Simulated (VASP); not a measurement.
# ScHg (P4/mmm) in VASP: notebook

The runs below take ScHg through single point, with PBEsol.

Everything below comes from runs of VASP 6.6.1. Logs are shortened: lines on timing, memory, paths and dates and some standing lists are left out, and cuts for length are marked.

## Step 1: The cell of the first run

Symmetry: P4/mmm, No. 123, tetragonal system. The conventional cell has a = 3.480 Å, b = 3.480 Å, c = 3.515 Å, α = 90.00°, β = 90.00°, γ = 90.00°. Within 4.0 Å of Sc (site symmetry 4/mmm) lie 8 Hg at 3.02 Å and 6 Sc at 3.48 to 3.51 Å. Within 4.0 Å of Hg (site symmetry 4/mmm) lie 8 Sc at 3.02 Å and 6 Hg at 3.48 to 3.51 Å.

## Step 2: Single point, PBEsol (zz strain of +1 %)

INCAR

```
SYSTEM = ScHg
PREC     = Accurate       ! precision mode
ENCUT    = 520            ! plane-wave cutoff, eV
EDIFF    = 1E-6           ! SCF threshold, eV
ISMEAR   = -1             ! smearing method
SIGMA    = 0.08           ! smearing width, eV
LREAL    = .FALSE.        ! projectors in reciprocal space
LASPH    = .TRUE.         ! aspherical terms in the spheres
NELM     = 100            ! most SCF steps
ALGO     = Normal         ! electronic algorithm
ISIF     = 2              ! what is computed and relaxed
LWAVE    = .FALSE.        ! write WAVECAR
LCHARG   = .FALSE.        ! write CHGCAR
GGA      = PS             ! functional
NBANDS   = 18             ! bands
```

KPOINTS

```
regular mesh
0
G
  12 12 12
  0 0 0
```

POSCAR

```
ScHg
1.0
    3.4800000000      0.0000000000      0.0000000000
    0.0000000000      3.4800000000      0.0000000000
    0.0000000000      0.0000000000      3.5148000000
Sc Hg
1 1
Direct
    0.5000000000      0.5000000000      0.5000000000
    0.0000000000      0.0000000000      0.0000000000
```

Potentials or basis: VASP PAW PBE potentials, release 64 (Sc_sv, Hg).

Started as:

```console
> cat potpaw_PBE.64/Sc_sv/POTCAR potpaw_PBE.64/Hg/POTCAR > POTCAR
> mpirun -np 1 vasp_std > vasp.out
```

OUTCAR:

```text
SYSTEM = ScHg
   PREC = Accurate
   ENCUT = 520
   EDIFF = 1E-6
   ISMEAR = -1
   LREAL = .FALSE.
   LASPH = .TRUE.
   NELM = 100
   ISIF = 2
   GGA = PS

 ion  position               nearest neighbor table
   1  0.500  0.500  0.500-   2 3.02   2 3.02   2 3.02   2 3.02   2 3.02   2 3.02   2 3.02   2 3.02

   2  0.000  0.000  0.000-   1 3.02   1 3.02   1 3.02   1 3.02   1 3.02   1 3.02   1 3.02   1 3.02

  LATTYP: Found a simple tetragonal cell.
 ALAT       =     3.4800000000
 C/A-ratio  =     1.0100000000

  Lattice vectors:

 A1 = (   3.4800000000,   0.0000000000,   0.0000000000)
 A2 = (   0.0000000000,   3.4800000000,   0.0000000000)
 A3 = (   0.0000000000,   0.0000000000,   3.5148000000)

Analysis of symmetry for initial positions (statically):
=====================================================================
 Subroutine PRICEL returns:
 Original cell was already a primitive cell.

 Routine SETGRP: Setting up the symmetry group for a
 simple tetragonal supercell.

 Subroutine GETGRP returns: Found 16 space group operations
 (whereof 16 operations were pure point group operations)
 out of a pool of 16 trial point group operations.

The static configuration has the point symmetry D_4h.

Analysis of symmetry for dynamics (positions and initial velocities):
=====================================================================
 Subroutine PRICEL returns:
 Original cell was already a primitive cell.

 Routine SETGRP: Setting up the symmetry group for a
 simple tetragonal supercell.

 Subroutine GETGRP returns: Found 16 space group operations
 (whereof 16 operations were pure point group operations)
 out of a pool of 16 trial point group operations.

The dynamic configuration has the point symmetry D_4h.

 Subroutine INISYM returns: Found 16 space group operations
 (whereof 16 operations are pure point group operations),
 and found     1 'primitive' translations

----------------------------------------------------------------------------------------

                                     Primitive cell

  volume of cell :      42.5656

  direct lattice vectors                    reciprocal lattice vectors
     3.480000000  0.000000000  0.000000000     0.287356322  0.000000000  0.000000000
     0.000000000  3.480000000  0.000000000     0.000000000  0.287356322  0.000000000
     0.000000000  0.000000000  3.514800000     0.000000000  0.000000000  0.284511210

[... 80 lines left out ...]
   LASPH  =      T    aspherical Exc in radial PAW
   ENCUT  =  520.0 eV  38.22 Ry    6.18 a.u.   6.47  6.47  6.54*2*pi/ulx,y,z
   NELM   =    100;   NELMIN=  2; NELMDL= -5     # of ELM steps
   EDIFF  = 0.1E-05   stopping-criterion for ELM
   LREAL  =      F    real-space projection
   EDIFFG = 0.1E-04   stopping-criterion for IOM
   NSW    =      0    number of steps for IOM
   IBRION =     -1    ionic relax: 0-MD 1-quasi-New 2-CG
   NFREE  =      0    steps in history (QN), initial steepest desc. (CG)
   ISIF   =      2    stress and relaxation
   ISYM   =      2    0-nonsym 1-usesym 2-fastsym
   POTIM  = 0.5000    time-step for ionic-motion
   TEBEG  =    0.0;   TEEND  =   0.0 temperature during run
   PSTRESS=    0.0 pullay stress
   NELECT =      23.0000    total number of electrons
   NUPDOWN=      -1.0000    fix difference up-down
   EMIN   =  10.00;   EMAX   =-10.00  energy-range for DOS
   EFERMI =   0.00;   METHOD = LEGACY
   ISMEAR =    -1;   SIGMA  =   0.08  broadening in eV -4-tet -1-fermi 0-gaus
   EFERMI_NEDOS =   21; number of points for ismear=-14 and -15
   IALGO  =     38    algorithm
   IMIX   =      4    mixing-type and parameters
     AMIX     =   0.40;   BMIX     =  1.00
     AMIX_MAG =   1.60;   BMIX_MAG =  1.00
  volume/ion in A,a.u.               =      21.28       143.62
  Fermi-wavevector in a.u.,A,eV,Ry     =   1.333412  2.519784 24.190995  1.777988
  Thomas-Fermi vector in A             =   2.462272
   LORBIT       =      0    0 simple, 1 ext, 2 COOP (PROOUT), +10 PAW based schemes
   GGA     = PS    functional components
   LHFCALC =     F    Hartree Fock is set to
   AEXX    =    0.0000 exact exchange contribution
   IVDW    =     0    specifies the selected vdW correction
   LEPSILON=     F    determine dielectric tensor
   LRPA    =     F    only Hartree local field effects (RPA)
 non-spin polarized calculation
  energy-cutoff  :      520.00
  volume of cell :       42.57
 maximum number of plane-waves:      1173
 NGX is ok and might be reduce to    28
   NGX = 13   NGY = 13   NGZ = 13

 number of electron      23.0000000 magnetization

 Free energy of the ion-electron system (eV)
  ---------------------------------------------------
  ext. energy  EPLUGINS =         0.00000000
  ---------------------------------------------------
  free energy    TOTEN  =        -8.27470055 eV

  energy without entropy =       -8.22935413  energy(sigma->0) =       -8.25202734

 E-fermi :   4.3529     XC(G=0): -11.1279

 val. band max:        4.3465511387   @ k =   0.4167   0.2500   0.1667
 cond. band min:       4.3563134119   @ k =   0.5000   0.2500   0.1667
 fundamental gap:      0.0097622732
 Fermi energy:         4.3529370012

 k-point     1 :       0.0000    0.0000    0.0000
  band No.  band energies     occupation
      1     -45.5395      2.00000
      2     -24.2045      2.00000
      3     -24.1958      2.00000
      4     -24.1958      2.00000
      5      -4.2206      2.00000
      6      -3.6091      2.00000
[... 481 lines left out ...]
      5      -3.5012      2.00000
      6      -3.4058      2.00000
[... 10 lines left out ...]
     17       8.9837      0.00000
     18      11.3008      0.00000

 [... further k-points ...]

------------------------ aborting loop because EDIFF is reached ----------------------------------------

  FORCE on cell =-STRESS in cart. coord.  units (eV):
  Direction    XX          YY          ZZ          XY          YZ          ZX
  --------------------------------------------------------------------------------------
  -------------------------------------------------------------------------------------
  Total       -0.3972935     -0.3972935     -0.4893388      0.0000000      0.0000000      0.0000000
  in kB      -14.9541907    -14.9541907    -18.4187906      0.0000000      0.0000000      0.0000000
  external PRESSURE =     -16.1090573 kB  Pullay stress =       0.0000000 kB

 VOLUME and BASIS-vectors are now :
 -----------------------------------------------------------------------------
  energy-cutoff  :      520.00
  volume of cell :       42.57
      direct lattice vectors                 reciprocal lattice vectors
     3.480000000  0.000000000  0.000000000     0.287356322  0.000000000  0.000000000
     0.000000000  3.480000000  0.000000000     0.000000000  0.287356322  0.000000000
     0.000000000  0.000000000  3.514800000     0.000000000  0.000000000  0.284511210

 POSITION                                       TOTAL-FORCE (eV/Angst)
 -----------------------------------------------------------------------------------
      1.74000      1.74000      1.75740         0.000000      0.000000      0.000000
      0.00000      0.00000      0.00000         0.000000      0.000000      0.000000
 -----------------------------------------------------------------------------------
    total drift:                                0.000000      0.000000      0.000000

  FREE ENERGIE OF THE ION-ELECTRON SYSTEM (eV)
  ---------------------------------------------------
  free  energy   TOTEN  =        -8.2747005524 eV

  energy  without entropy=       -8.2293541253  energy(sigma->0) =       -8.25202734
```

OSZICAR:

```text
N       E                     dE             d eps       ncg     rms          rms(c)
DAV:   1     0.247493784043E+03    0.24749E+03   -0.11868E+04  7152   0.133E+03
DAV:   2     0.181961329053E+01   -0.24567E+03   -0.23974E+03  7176   0.411E+02
DAV:   3    -0.922566271955E+01   -0.11045E+02   -0.10802E+02  9316   0.104E+02
DAV:   4    -0.940506243129E+01   -0.17940E+00   -0.17882E+00  9680   0.135E+01
DAV:   5    -0.940733125381E+01   -0.22688E-02   -0.22687E-02  9104   0.129E+00    0.724E+00
DAV:   6    -0.837824184140E+01    0.10291E+01   -0.22582E+00  9188   0.169E+01    0.285E+00
DAV:   7    -0.828364109033E+01    0.94601E-01   -0.32360E-01  9316   0.551E+00    0.180E+00
DAV:   8    -0.827558625590E+01    0.80548E-02   -0.16317E-02  9096   0.153E+00    0.452E-01
DAV:   9    -0.827475726189E+01    0.82899E-03   -0.38286E-03  9896   0.604E-01    0.726E-02
DAV:  10    -0.827470956818E+01    0.47694E-04   -0.90427E-04  9176   0.335E-01    0.396E-02
DAV:  11    -0.827470140413E+01    0.81641E-05   -0.11565E-04  9124   0.127E-01    0.151E-02
DAV:  12    -0.827470055242E+01    0.85172E-06   -0.34358E-06  7868   0.211E-02
   1 F= -.82747006E+01 E0= -.82520273E+01  d E =-.453464E-01
```

Wall time 73 s (1 thread of Intel Xeon Platinum 8488C (Sapphire Rapids), shared host); peak memory 0.28 GiB.

Results:

```
Free energy            : -8.2747 eV
Pressure               : -1.6 GPa
Band gap on the k mesh : zero (an odd number of electrons rules out a gap without spin polarisation)
```

Stress tensor (GPa, compression positive):
```
-1.50  0.00  0.00
 0.00 -1.50  0.00
 0.00  0.00 -1.84
```

Caveat: the cell differs from its parent crystal (zz strain of +1 %); the PAW data sets were made with another functional, which shifts forces and pressure a little; spin-orbit coupling is left out, which moves the levels of the heavy elements.

## Step 3: Single point, PBEsol (zz strain of +2 %)

INCAR

```
SYSTEM = ScHg
PREC = Accurate
ENCUT = 520
EDIFF = 1E-6
ISMEAR = -1
SIGMA = 0.08
LREAL = .False.
LASPH = .True.
NELM = 100
ALGO = Normal
ISIF = 2
LWAVE = .False.
LCHARG = .True.
GGA = PS
LELF = .True.
LVHAR = .True.
NBANDS = 18
```

KPOINTS

```
regular mesh
0
Gamma
  12 12 12
  0 0 0
```

POSCAR, as its differences from that of step 2:

```diff
@@ -4,3 +4,3 @@
     0.0000000000      3.4800000000      0.0000000000
-    0.0000000000      0.0000000000      3.5148000000
+    0.0000000000      0.0000000000      3.5496000000
 Sc Hg
```

Potentials or basis: VASP PAW PBE potentials, release 64 (Sc_sv, Hg).

Started as:

```console
> cat potpaw_PBE.64/Sc_sv/POTCAR potpaw_PBE.64/Hg/POTCAR > POTCAR
> mpirun -np 1 vasp_std > vasp.out
```

Run time: 73 s. Hardware: 1 thread of Intel Xeon Platinum 8488C (Sapphire Rapids), shared host; peak memory 0.29 GiB.

Results (log left out):

```yaml
Free_energy: -8.2689 eV
Pressure: -2.4 GPa
Band_gap_on_the_k_mesh: zero (an odd number of electrons rules out a gap without spin polarisation)
```

Stress tensor (GPa, compression positive):
```
-2.16  0.00  0.00
 0.00 -2.16  0.00
 0.00  0.00 -2.83
```

Levels at points of the mesh, in eV from the Fermi level:
| k point | band 10 | band 11 | band 12 | band 13 | band 14 | band 15 |
| --- | --- | --- | --- | --- | --- | --- |
| (0.00, 0.00, 0.00) | -7.08 | 0.30 | 0.34 | 2.41 | 2.41 | 2.45 |
| (0.50, 0.00, 0.00) | -4.99 | -3.80 | 0.02 | 0.68 | 0.86 | 2.21 |
| (0.50, 0.50, 0.00) | -3.95 | -0.92 | -0.92 | 0.65 | 1.98 | 1.98 |
| (0.00, 0.00, 0.50) | -5.17 | -3.87 | -0.02 | 0.86 | 0.86 | 2.26 |
| (0.50, 0.00, 0.50) | -4.10 | -1.04 | -0.98 | 0.51 | 2.01 | 2.06 |
| (0.50, 0.50, 0.50) | -1.74 | -1.72 | -1.72 | -0.94 | 2.91 | 2.99 |

Caveat: the cell differs from its parent crystal (zz strain of +2 %); the PAW data sets were made with another functional, which shifts forces and pressure a little; spin-orbit coupling is left out, which moves the levels of the heavy elements.
